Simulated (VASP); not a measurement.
# Hf7Pt8 (a cell with a defect) in VASP: further runs

Runs on Hf7Pt8 (a cell with a defect). Level: PBE. Tasks: single point.

All numbers are computed with VASP 6.6.1; they aren't measurements. Logs are shortened: lines on timing, memory, paths and dates and some standing lists are left out, and cuts for length are marked.

## Step 1: The crystal as given

The cell holds a defect, 15 atoms: a = 6.447 Å, b = 6.447 Å, c = 6.447 Å, α = 90.00°, β = 90.00°, γ = 90.00°.

## Step 2: Single point, PBE

Input file INCAR:

```
SYSTEM = Hf7Pt8
PREC = Accurate ; ENCUT = 520
EDIFF = 1E-6 ; ISMEAR = 1
SIGMA = 0.15 ; LREAL = Auto
LASPH = .True. ; NELM = 80
ALGO = Fast ; ISIF = 2
LWAVE = .False. ; LCHARG = .False.
GGA = PE ; NBANDS = 88
```

Input file KPOINTS:

```
regular mesh
0
Gamma
  2 2 2
  0 0 0
```

Input file POSCAR:

```
Hf7Pt8
1.0
    6.4468980000      0.0000000000      0.0000000000
    0.0000000000      6.4468980000      0.0000000000
    0.0000000000      0.0000000000      6.4468980000
Hf Pt
7 8
Direct
    0.0004177203      0.0003082102      0.0000612698
    0.0002838574      0.0003542789      0.5000507221
    0.0002714484      0.5003168966      1.0000317982
    0.5002590393      0.0003179824      0.0000783322
    0.5002550064      0.0003130188      0.5000474647
    0.5002612109      0.5003499357      0.0000524283
    0.5004465714      0.5003085205      0.5000623556
    0.2411223196      0.2589391053      0.2592595695
    0.2415434524      0.2597508135      0.7412461001
    0.2415083968      0.7408348945      0.2588869872
    0.2411041713      0.7417173344      0.7408221753
    0.7589988239      0.2596284291      0.2587089171
    0.7594238345      0.2587593289      0.7409881465
    0.7594517549      0.7418547649      0.2591616930
    0.7590137148      0.7410115687      0.7413551448
```

Potentials or basis: VASP PAW PBE potentials, release 64 (Hf_pv, Pt).

On the command line:

```bash
$ cat potpaw_PBE.64/Hf_pv/POTCAR potpaw_PBE.64/Pt/POTCAR > POTCAR
$ mpirun -np 1 vasp_std > vasp.out
```

OUTCAR:

```text
SYSTEM = Hf7Pt8
   PREC = Accurate
   ENCUT = 520
   EDIFF = 1E-6
   ISMEAR = 1
   LREAL = Auto
   LASPH = .True.
   NELM = 80
   ISIF = 2
   GGA = PE

 ion  position               nearest neighbor table
   1  0.000  0.000  0.000-  13 2.82  14 2.82  11 2.82   8 2.82  12 2.83   9 2.83  15 2.83  10 2.83
                             4 3.22   2 3.22   3 3.22   3 3.22   2 3.22   4 3.22
   2  0.000  0.000  0.500-  13 2.76  14 2.76   8 2.76  11 2.76   9 2.76  12 2.76  15 2.76  10 2.76
                             5 3.22   1 3.22   1 3.22   5 3.22
   3  0.000  0.500  0.000-  10 2.76  15 2.76   9 2.76  12 2.76  13 2.76  11 2.76   8 2.76  14 2.76
                             6 3.22   1 3.22   1 3.22   6 3.22
   4  0.500  0.000  0.000-  12 2.89  13 2.89  14 2.89  15 2.89   8 2.89   9 2.89  11 2.89  10 2.89
                             1 3.22   6 3.22   5 3.22   5 3.22   6 3.22   1 3.22
   5  0.500  0.000  0.500-  11 2.82  14 2.82  13 2.83   8 2.83   9 2.83  15 2.83  10 2.83  12 2.83
                             4 3.22   2 3.22   7 3.22   7 3.22   2 3.22   4 3.22
   6  0.500  0.500  0.000-  10 2.82  15 2.82  12 2.82   9 2.82   8 2.83  11 2.83  14 2.83  13 2.83
                             4 3.22   3 3.22   7 3.22   7 3.22   3 3.22   4 3.22
   7  0.500  0.500  0.500-  15 2.76  12 2.76  10 2.76   9 2.76  13 2.76  14 2.76   8 2.76  11 2.76
                             6 3.22   5 3.22   5 3.22   6 3.22
   8  0.241  0.259  0.259-   2 2.76   3 2.76   7 2.76   1 2.82   5 2.83   6 2.83   4 2.89  10 3.11
                             9 3.11  12 3.11  12 3.34   9 3.34  10 3.34
   9  0.242  0.260  0.741-   3 2.76   7 2.76   2 2.76   6 2.82   5 2.83   1 2.83   4 2.89  11 3.11
                             8 3.11  13 3.11  13 3.34   8 3.34  11 3.34
  10  0.242  0.741  0.259-   3 2.76   7 2.76   2 2.76   6 2.82   5 2.83   1 2.83   4 2.89   8 3.11
                            11 3.11  14 3.11  14 3.34  11 3.34   8 3.34
  11  0.241  0.742  0.741-   2 2.76   3 2.76   7 2.76   5 2.82   1 2.82   6 2.83   4 2.89  10 3.11
                             9 3.11  15 3.11  15 3.34   9 3.34  10 3.34
  12  0.759  0.260  0.259-   7 2.76   3 2.76   2 2.76   6 2.82   1 2.83   5 2.83   4 2.89   8 3.11
                            14 3.11  13 3.11  13 3.34  14 3.34   8 3.34
  13  0.759  0.259  0.741-   2 2.76   7 2.76   3 2.76   1 2.82   5 2.83   6 2.83   4 2.89   9 3.11
                            15 3.11  12 3.11  12 3.34  15 3.34   9 3.34
  14  0.759  0.742  0.259-   2 2.76   7 2.76   3 2.76   1 2.82   5 2.82   6 2.83   4 2.89  10 3.11
                            15 3.11  12 3.11  12 3.34  15 3.34  10 3.34
  15  0.759  0.741  0.741-   7 2.76   3 2.76   2 2.76   6 2.82   5 2.83   1 2.83   4 2.89  11 3.11
                            14 3.11  13 3.11  13 3.34  14 3.34  11 3.34

  LATTYP: Found a simple cubic cell.
 ALAT       =     6.4468980000

  Lattice vectors:

 A1 = (   6.4468980000,   0.0000000000,   0.0000000000)
 A2 = (   0.0000000000,   6.4468980000,   0.0000000000)
 A3 = (   0.0000000000,   0.0000000000,   6.4468980000)

Analysis of symmetry for initial positions (statically):
=====================================================================
 Subroutine PRICEL returns:
 Original cell was already a primitive cell.

 Routine SETGRP: Setting up the symmetry group for a
 simple cubic supercell.

 Subroutine GETGRP returns: Found  1 space group operations
 (whereof  1 operations were pure point group operations)
 out of a pool of 48 trial point group operations.

The static configuration has the point symmetry C_1 .

Analysis of symmetry for dynamics (positions and initial velocities):
=====================================================================
 Subroutine PRICEL returns:
 Original cell was already a primitive cell.

 Routine SETGRP: Setting up the symmetry group for a
 simple cubic supercell.

 Subroutine GETGRP returns: Found  1 space group operations
 (whereof  1 operations were pure point group operations)
 out of a pool of 48 trial point group operations.

The dynamic configuration has the point symmetry C_1 .

 Subroutine INISYM returns: Found  1 space group operations
 (whereof  1 operations are pure point group operations),
 and found     1 'primitive' translations

----------------------------------------------------------------------------------------

                                     Primitive cell

  volume of cell :     267.9492

  direct lattice vectors                    reciprocal lattice vectors
[... 64 lines left out ...]
 ===========================================

 Found      8 irreducible k-points:

 Following reciprocal coordinates:
            Coordinates               Weight
  0.000000  0.000000  0.000000      1.000000
  0.500000  0.000000  0.000000      1.000000
  0.000000  0.500000  0.000000      1.000000
  0.000000  0.000000  0.500000      1.000000
  0.500000  0.500000  0.000000      1.000000
  0.000000  0.500000  0.500000      1.000000
  0.500000  0.000000  0.500000      1.000000
  0.500000  0.500000  0.500000      1.000000
   k-points           NKPTS =      8   k-points in BZ     NKDIM =      8   number of bands    NBANDS=     88
   number of dos      NEDOS =    301   number of ions     NIONS =     15
   total plane-waves  NPLWV = 110592
   dimension x,y,z NGX =    48 NGY =   48 NGZ =   48
   dimension x,y,z NGXF=    96 NGYF=   96 NGZF=   96
   ions per type =               7   8
   NGX,Y,Z   is equivalent  to a cutoff of  12.38, 12.38, 12.38 a.u.
   NGXF,Y,Z  is equivalent  to a cutoff of  24.76, 24.76, 24.76 a.u.
 SYSTEM =  Hf7Pt8
   PREC   = accura    normal or accurate (medium, high low for compatibility)
   ISTART =      0    job   : 0-new  1-cont  2-samecut
   ICHARG =      2    charge: 1-file 2-atom 10-const
   ISPIN  =      1    spin polarized calculation?
   LNONCOLLINEAR =      F non collinear calculations
   LSORBIT =      F    spin-orbit coupling
   LASPH  =      T    aspherical Exc in radial PAW
   ENCUT  =  520.0 eV  38.22 Ry    6.18 a.u.  11.99 11.99 11.99*2*pi/ulx,y,z
   NELM   =     80;   NELMIN=  2; NELMDL= -5     # of ELM steps
   EDIFF  = 0.1E-05   stopping-criterion for ELM
   LREAL  =      T    real-space projection
   EDIFFG = 0.1E-04   stopping-criterion for IOM
   NSW    =      0    number of steps for IOM
   IBRION =     -1    ionic relax: 0-MD 1-quasi-New 2-CG
   NFREE  =      0    steps in history (QN), initial steepest desc. (CG)
   ISIF   =      2    stress and relaxation
   ISYM   =      2    0-nonsym 1-usesym 2-fastsym
   POTIM  = 0.5000    time-step for ionic-motion
   TEBEG  =    0.0;   TEEND  =   0.0 temperature during run
   PSTRESS=    0.0 pullay stress
   NELECT =     150.0000    total number of electrons
   NUPDOWN=      -1.0000    fix difference up-down
   EMIN   =  10.00;   EMAX   =-10.00  energy-range for DOS
   EFERMI =   0.00;   METHOD = LEGACY
   ISMEAR =     1;   SIGMA  =   0.15  broadening in eV -4-tet -1-fermi 0-gaus
   EFERMI_NEDOS =   21; number of points for ismear=-14 and -15
   IALGO  =     68    algorithm
   IMIX   =      4    mixing-type and parameters
     AMIX     =   0.40;   BMIX     =  1.00
     AMIX_MAG =   1.60;   BMIX_MAG =  1.00
  volume/ion in A,a.u.               =      17.86       120.55
  Fermi-wavevector in a.u.,A,eV,Ry     =   1.349236  2.549686 24.768544  1.820437
  Thomas-Fermi vector in A             =   2.476839
   LORBIT       =      0    0 simple, 1 ext, 2 COOP (PROOUT), +10 PAW based schemes
   GGA     = PE    functional components
   LHFCALC =     F    Hartree Fock is set to
   AEXX    =    0.0000 exact exchange contribution
   IVDW    =     0    specifies the selected vdW correction
   LEPSILON=     F    determine dielectric tensor
   LRPA    =     F    only Hartree local field effects (RPA)
 non-spin polarized calculation
 RMM-DIIS sequential band-by-band and
 Methfessel and Paxton  Order N= 1 SIGMA  =   0.15
  energy-cutoff  :      520.00
  volume of cell :      267.95
 maximum number of plane-waves:      7248
 NGX is ok and might be reduce to    48
   NGX = 23   NGY = 23   NGZ = 23

 number of electron     150.0000004 magnetization

 Free energy of the ion-electron system (eV)
  ---------------------------------------------------
  ext. energy  EPLUGINS =         0.00000000
  ---------------------------------------------------
  free energy    TOTEN  =      -132.97547938 eV

  energy without entropy =     -132.98388975  energy(sigma->0) =     -132.97828283

 E-fermi :   8.3682     XC(G=0): -12.3632

 val. band max:        8.2451998490   @ k =   0.0000   0.0000   0.5000
 cond. band min:       8.3795248888   @ k =   0.5000   0.5000   0.0000
 fundamental gap:      0.1343250398
 Fermi energy:         8.3682084437

 k-point     1 :       0.0000    0.0000    0.0000
  band No.  band energies     occupation
      1     -23.0965      2.00000
      2     -23.0965      2.00000
      3     -23.0964      2.00000
      4     -23.0481      2.00000
      5     -23.0481      2.00000
      6     -23.0481      2.00000
[... 709 lines left out ...]
     86      10.7091     -0.00000
     87      10.7586     -0.00000
 [bands above 87 left out]

------------------------ aborting loop because EDIFF is reached ----------------------------------------

  FORCE on cell =-STRESS in cart. coord.  units (eV):
  Direction    XX          YY          ZZ          XY          YZ          ZX
  --------------------------------------------------------------------------------------
  -------------------------------------------------------------------------------------
  Total       16.2300233     16.2338304     16.2290424     -0.0010470     -0.0007480     -0.0003162
  in kB       97.0459307     97.0686945     97.0400656     -0.0062604     -0.0044724     -0.0018905
  external PRESSURE =      97.0515636 kB  Pullay stress =       0.0000000 kB

 VOLUME and BASIS-vectors are now :
 -----------------------------------------------------------------------------
  energy-cutoff  :      520.00
  volume of cell :      267.95
      direct lattice vectors                 reciprocal lattice vectors
     6.446898000  0.000000000  0.000000000     0.155113358  0.000000000  0.000000000
     0.000000000  6.446898000  0.000000000     0.000000000  0.155113358  0.000000000
     0.000000000  0.000000000  6.446898000     0.000000000  0.000000000  0.155113358

 POSITION                                       TOTAL-FORCE (eV/Angst)
 -----------------------------------------------------------------------------------
      0.00269      0.00199      0.00040        -0.001766     -0.000156     -0.000322
      0.00183      0.00228      3.22378        -0.000684     -0.000921     -0.000190
      0.00175      3.22549      0.00020        -0.000678     -0.000506      0.000159
      3.22512      0.00205      0.00050        -0.000279     -0.000827     -0.001512
      3.22509      0.00202      3.22376         0.000048     -0.000633      0.000277
      3.22513      3.22570      0.00034        -0.000067     -0.000931     -0.000067
      3.22633      3.22544      3.22385        -0.000845      0.000086     -0.000366
      1.55449      1.66935      1.67142        -0.000137      0.000825      0.001519
      1.55721      1.67459      4.77874         0.000200      0.003517     -0.002388
      1.55698      4.77609      1.66902        -0.002413      0.000151      0.002738
      1.55437      4.78178      4.77601        -0.002307     -0.000516     -0.001672
      4.89319      1.67380      1.66787         0.002246      0.002795      0.000550
      4.89593      1.66819      4.77707         0.001335     -0.000105     -0.001602
      4.89611      4.78266      1.67079         0.002662     -0.000793      0.003561
      4.89328      4.77723      4.77944         0.002686     -0.001984     -0.000685
 -----------------------------------------------------------------------------------
    total drift:                               -0.015184     -0.017404     -0.000927

  FREE ENERGIE OF THE ION-ELECTRON SYSTEM (eV)
  ---------------------------------------------------
  free  energy   TOTEN  =      -132.9754793768 eV

  energy  without entropy=     -132.9838897489  energy(sigma->0) =     -132.97828283
```

Run time: 2.9 min. Hardware: 1 thread of Intel Xeon 6975P-C (Granite Rapids), shared host; peak memory 0.39 GiB.

Results:

```
Free energy            : -132.9755 eV
Pressure               : 9.7 GPa
Largest force          : 0.005 eV/Å
Band gap on the k mesh : none (metal or under the smearing width)
```

Forces on the atoms (eV/Å):
```
Hf  -0.002  0.000  0.000
Hf  -0.001 -0.001  0.000
Hf  -0.001 -0.001  0.000
Hf   0.000 -0.001 -0.002
Hf   0.000 -0.001  0.000
Hf   0.000 -0.001  0.000
Hf  -0.001  0.000  0.000
Pt   0.000  0.001  0.002
Pt   0.000  0.004 -0.002
Pt  -0.002  0.000  0.003
Pt  -0.002 -0.001 -0.002
Pt   0.002  0.003  0.001
Pt   0.001  0.000 -0.002
Pt   0.003 -0.001  0.004
Pt   0.003 -0.002 -0.001
```

Caveat: the k mesh is coarse (spacing up to 0.49 Å⁻¹), so the values aren't converged.

[end of part 1 of 3]
